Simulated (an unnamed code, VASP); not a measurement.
# Te2Pt (Moncheite): VASP beside the unnamed code, part 2 of 2

One calculation is typed for both programs; each brings its own data sets. How far apart do they land? The cell is taken from a series of runs on this material, whose earlier steps may have relaxed, scaled, displaced or heated it; both programs get it as it stands.

VASP 6.6.1 and the unnamed code.

So far: Set-up; VASP: relaxation of cell and atoms, LDA; the unnamed code: relaxation of cell and atoms, LDA; Side by side.

## 5. The unnamed code: zone-centre phonons, LDA

Level of this step: the unnamed code beside VASP: Kohn-Sham DFT, plane waves, LDA (unnamed code).

Second derivatives magnify differences that forces hide, and they need a tight electronic threshold.

The cell is taken from a series of runs on this material, whose earlier steps may have relaxed, scaled, displaced or heated it; both programs get it as it stands.

The input, input.yaml:

```yaml
crystal:
  lattice:
    - [4.0143253563, 0.0, 0.0]
    - [-2.0071626782, 3.4765077376, 0.0]
    - [0.0, 0.0, 5.1076921325]
  atoms:
    - { symbol: Te, position: [0.3333333333, 0.6666666667, 0.2647505183] }
    - { symbol: Te, position: [0.6666666667, 0.3333333333, 0.7352494817] }
    - { symbol: Pt, position: [0.0, 0.0, 0.0] }
kpoints:
  mp_grid: { grid: [6, 6, 4] }
hamiltonian:
  xc: lda
  pseudopotentials: { kind: paw, paw: { folder: soft_1 }, xc_functional: pbe }
scf:
  occupations: { method: gaussian, width: 0.1 }
output:
  eigenvalues: true
basis:
  ecutwfc: 260.0
phonons:
  method: dfpt
```

Started as:

```console
dft run input.yaml --threads 4 --pin off --max-ram 8192MiB --backend cpu --events-out ev --progress --plain --runs-dir out
```

Numbers of over 12 decimals in the logs are rounded to 6 here.

The program printed:

```text
[...]
Crystal: 3 atoms, lattice volume = 71.282 Å³
Basis set: ecut = 260 eV, 709 PW (Γ), exchange–correlation on 48×48×54 points (8 copies of the dense FFT grid, shifted against one another)
Bands: 30, of which v1, the nominal top of the filled ones, is band 25 counted from 1 (24 counted from 0)
Symmetry: 12 space group operations
[...]
ASR residual: 6.098e-5 → 0.000e0 eV/Å²; symmetrization residual: 2.828e-5 eV/Å²
  ASR residual per site (eV/Å²): 2.55e-5 2.55e-5 6.10e-5
  Γ frequencies (cm⁻¹): 0.00 0.00 0.00 84.83 84.83 155.92 157.42 163.61 163.61
  non-analytic LO–TO correction: not included (Born effective charges unavailable; polar crystals: no LO–TO splitting at Γ)
[key lines of the parts left out:]
SCF converged after 11 iterations
Free energy (F): -25900.318158 eV
Fermi energy:    14.027096 eV
```

Run time: 18 s. Hardware: 4 threads of Intel Xeon at 2.50GHz (Skylake/Cascade Lake), shared host; peak memory 0.49 GiB.

## 6. VASP: zone-centre phonons, LDA

The same cell, functional (in two slightly different forms), mesh and smearing now go to VASP, with its own data sets.

The input, INCAR:

```
SYSTEM = Te2Pt
PREC = Accurate
ENCUT = 500
EDIFF = 1E-08
NELM = 120
ISMEAR = 0
SIGMA = 0.1
LREAL = .FALSE.
ALGO = Normal
GGA = PW92
NBANDS = 17
LASPH = .TRUE.
LORBIT = 11
LWAVE = .FALSE.
LCHARG = .FALSE.
ISIF = 2
IBRION = 8
GGA_COMPAT = .FALSE.
KPAR = 2
```

The input, POSCAR:

```
Te2Pt
1.0
    4.0143253563      0.0000000000      0.0000000000
   -2.0071626782      3.4765077376      0.0000000000
    0.0000000000      0.0000000000      5.1076921325
Te Pt
2 1
Direct
    0.3333333333      0.6666666667      0.2647505183
    0.6666666667      0.3333333333      0.7352494817
    0.0000000000      0.0000000000      0.0000000000
```

The input, KPOINTS:

```
Automatic mesh
0
Gamma
6 6 4
0 0 0
```

PAW data sets: Te and Pt (LDA family, release 64).

Started as:

```console
mpirun -np 2 vasp_std
```

The program printed:

```text
[banner, memory and clock lines left out]
running    2 mpi-ranks, on    1 nodes
[...]
[... a notice as in an earlier step ...]

 LDA part: xc-table for (Slater(with rela. corr.)+PW92), standard interpolation
 POSCAR, INCAR and KPOINTS ok, starting setup
[...]
entering main loop
       N       E                     dE             d eps       ncg     rms          rms(c)
DAV:   1     0.101731489818E+03    0.10173E+03   -0.91844E+03   824   0.107E+03
DAV:   2    -0.125162899263E+02   -0.11425E+03   -0.11126E+03  1011   0.201E+02
DAV:   3    -0.167642537687E+02   -0.42480E+01   -0.42186E+01  1028   0.393E+01
DAV:   4    -0.168203496070E+02   -0.56096E-01   -0.55987E-01  1048   0.482E+00
[...]
DAV:  13    -0.163723468219E+02    0.29009E-06   -0.97773E-07   928   0.638E-03    0.739E-03
DAV:  14    -0.163723465067E+02    0.31517E-06   -0.11034E-06   885   0.861E-03    0.206E-03
DAV:  15    -0.163723465086E+02   -0.18913E-08   -0.63298E-08   905   0.155E-03
   1 F= -.16372347E+02 E0= -.16369870E+02  d E =-.495306E-02
[...]
RMM:  12    -0.254965784840E+00    0.27212E-07    0.74212E-10  2843   0.462E-05    0.324E-06
RMM:  13    -0.254965805995E+00   -0.21155E-07   -0.72970E-09  2971   0.396E-05    0.726E-07
RMM:  14    -0.254965803518E+00    0.24771E-08   -0.26349E-09  1853   0.356E-05    0.539E-07
 first order change of Fermi-energy  -0.89198E-04
 force on displaced ion       3 direction 1 : -12.319   0.000   0.000
 Linear response progress:
  Degree of freedom:   4/  4
       N       E                     dE             d eps       ncg     rms          rms(c)
RMM:   1    -0.270909983182E+00   -0.27091E+00   -0.26636E-01  1409   0.326E+00
RMM:   2    -0.264953066864E+00    0.59569E-02   -0.61926E-03  1231   0.489E-01    0.184E-01
RMM:   3    -0.264862762379E+00    0.90304E-04   -0.36927E-04  1331   0.119E-01    0.105E-01
RMM:   4    -0.265217508955E+00   -0.35475E-03   -0.38783E-04  1353   0.103E-01    0.226E-02
[...]
RMM:  11    -0.265256493839E+00   -0.10702E-07   -0.12424E-07  1505   0.687E-05    0.847E-06
RMM:  12    -0.265256518854E+00   -0.25015E-07   -0.85313E-09  1437   0.617E-05    0.241E-06
RMM:  13    -0.265256526763E+00   -0.79092E-08   -0.93741E-09  1390   0.603E-05    0.600E-07
 first order change of Fermi-energy  -0.29756E-03
 force on displaced ion       3 direction 3 :   0.000  -0.000 -10.964
 Linear response finished
```

From OUTCAR (step 6):

```text
  Total       -0.0632979     -0.0632979     -0.0468428      0.0000000      0.0000000      0.0000000
  in kB       -1.4227202     -1.4227202     -1.0528666      0.0000000      0.0000000      0.0000000
  external PRESSURE =      -1.2994356 kB  Pullay stress =       0.0000000 kB

 POSITION                                       TOTAL-FORCE (eV/Angst)
 -----------------------------------------------------------------------------------
     -0.00000      2.31767      1.35226        -0.000000      0.000000     -0.110188
      2.00716      1.15884      3.75543         0.000000      0.000000      0.110188
      0.00000      0.00000      0.00000         0.000000      0.000000      0.000000
 -----------------------------------------------------------------------------------
    total drift:                                0.000000     -0.000000      0.000000

[... 1 part as in an earlier step ...]

[... 1 further part left out ...]
```

Energies printed during the response cycles are not total energies of the cell.

## 7. Comparison

What differs besides the data sets and the points named for the pairs above, as far as they apply: the data sets hold 50 valence electrons in the unnamed code (on its PAW soft_1 files) and 22 in VASP. Total energies have different zeros and are not compared.

Both answers:

```tsv
quantity	unnamed code	VASP	difference
optical mode 1 to 2 (cm⁻¹)	84.8	96.4	-11.97 %
optical mode 3 (cm⁻¹)	155.9	163.6	-4.70 %
optical mode 4 (cm⁻¹)	157.4	164.2	-4.14 %
optical mode 5 to 6 (cm⁻¹)	163.6	174.1	-6.03 %
```

Modes are paired by rising frequency, not by their patterns, so a pair may set unlike modes beside each other; they are those without the splitting of longitudinal modes.

## 8. Further runs

Further runs change the set-up of one program: the unnamed code's method, potentials or start, or VASP's data sets, cutoff or form of LDA. The table gives the unnamed code less VASP for each quantity, since a change that brings one quantity closer may part another.

```tsv
run	optical mode 1 to 2 (%)	optical mode 3 (%)	optical mode 4 (%)	optical mode 5 to 6 (%)
as above	-12	-4.7	-4.1	-6.0
VASP with the data sets Te_sv_GW and Pt and a cutoff of 600 eV	-17	-4.6	-4.3	-7.1
```

## 9. What came out

```yaml
difference_in_volume_relaxation_of_cell_and_atoms_lda: -0.34 %
r_m_s_difference_of_the_optical_zone_centre_modes_each_program_s_sorted_by_frequency_zone_centre_phonons_lda: 9.9 cm⁻¹
difference_in_optical_mode_1_to_2_zone_centre_phonons_lda: -12.0 %
```

In words: The difference in volume is -0.34 % (relaxation of cell and atoms, LDA), within the 1.2 % picked in this series as the mark of a large difference, as far as the stopping tolerances let one tell. The data sets hold unlike numbers of valence electrons (50 in the unnamed code and 22 in VASP), so part of the differences may come from the potentials. Among the rows given in per cent, the largest difference of the zone-centre phonons, LDA pair is in optical mode 1 to 2, -12.0 %. Zone-centre phonons, LDA, VASP with the data sets Te_sv_GW and Pt and a cutoff of 600 eV: the difference in optical mode 1 to 2 goes from -12 to -17 %. How closely two codes agree says nothing of how well the functional describes the real material.

[Lines on the potential files, build, host, timing and source positions are cut from VASP's logs without a mark.]

[Logs are printed without paths, hosts, clocks, repeated set-up lines and the standing remarks that a program may print on its own settings, such as how far it seeks lower states.]

[Hosts, paths, dates, database ids (printed as entryN), source tags and the programs' standing remarks are cut or masked in the printed files.]

[VASP runs that did not converge can be left out without a line of their own.]
